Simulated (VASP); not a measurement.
**CsBi2: single point with PBEsol**

The system is CsBi2.

```
Cs Bi
1.0
     0.00000    4.82113    4.82113
     4.82113    0.00000    4.82113
     4.82113    4.82113    0.00000
Cs Bi
2 4
Direct
  0.50000 0.50000 0.50000
  0.75000 0.75000 0.75000
  0.62500 0.12500 0.12500
  0.12500 0.12500 0.12500
  0.12500 0.12500 0.62500
  0.12500 0.62500 0.12500
```

```json
{
  "Program": "VASP 6.6.1",
  "Task": "single point",
  "Functional": "PBEsol",
  "Potentials or basis": "VASP PAW PBE potentials, release 64 (Cs_sv, Bi_d)",
  "Cutoff": "520 eV",
  "k mesh": "5 × 5 × 5",
  "Occupations": "methfessel-paxton, width 0.1 eV",
  "Spin": "no spin polarisation",
  "Dipole correction": "no",
  "Further INCAR settings": "ALGO = Normal; EDIFF = 1e-06; NBANDS = 48"
}
```

| Property | Result |
| --- | --- |
| Pressure | 0.0 GPa |
| Band gap on the k mesh | zero (bands 39 and 40 overlap by 1.89 eV) |

Levels at points of the mesh, in eV from the Fermi level:
```
           k point  band 34  band 35  band 36  band 37  band 38  band 39  band 40  band 41  band 42  band 43
(0.00, 0.00, 0.00)    -2.89    -2.89    -2.89    -2.37    -2.37     1.79     2.66     2.66     2.66     3.65
```

Run time: 94 s on 1 thread of Intel(R) Xeon(R) 6975P-C (Granite Rapids), with other jobs on the host, peak memory 0.42 GiB.

Caveat: the PAW data sets were made with another functional, which shifts forces and pressure a little; spin-orbit coupling is left out, which moves the levels of the heavy elements.
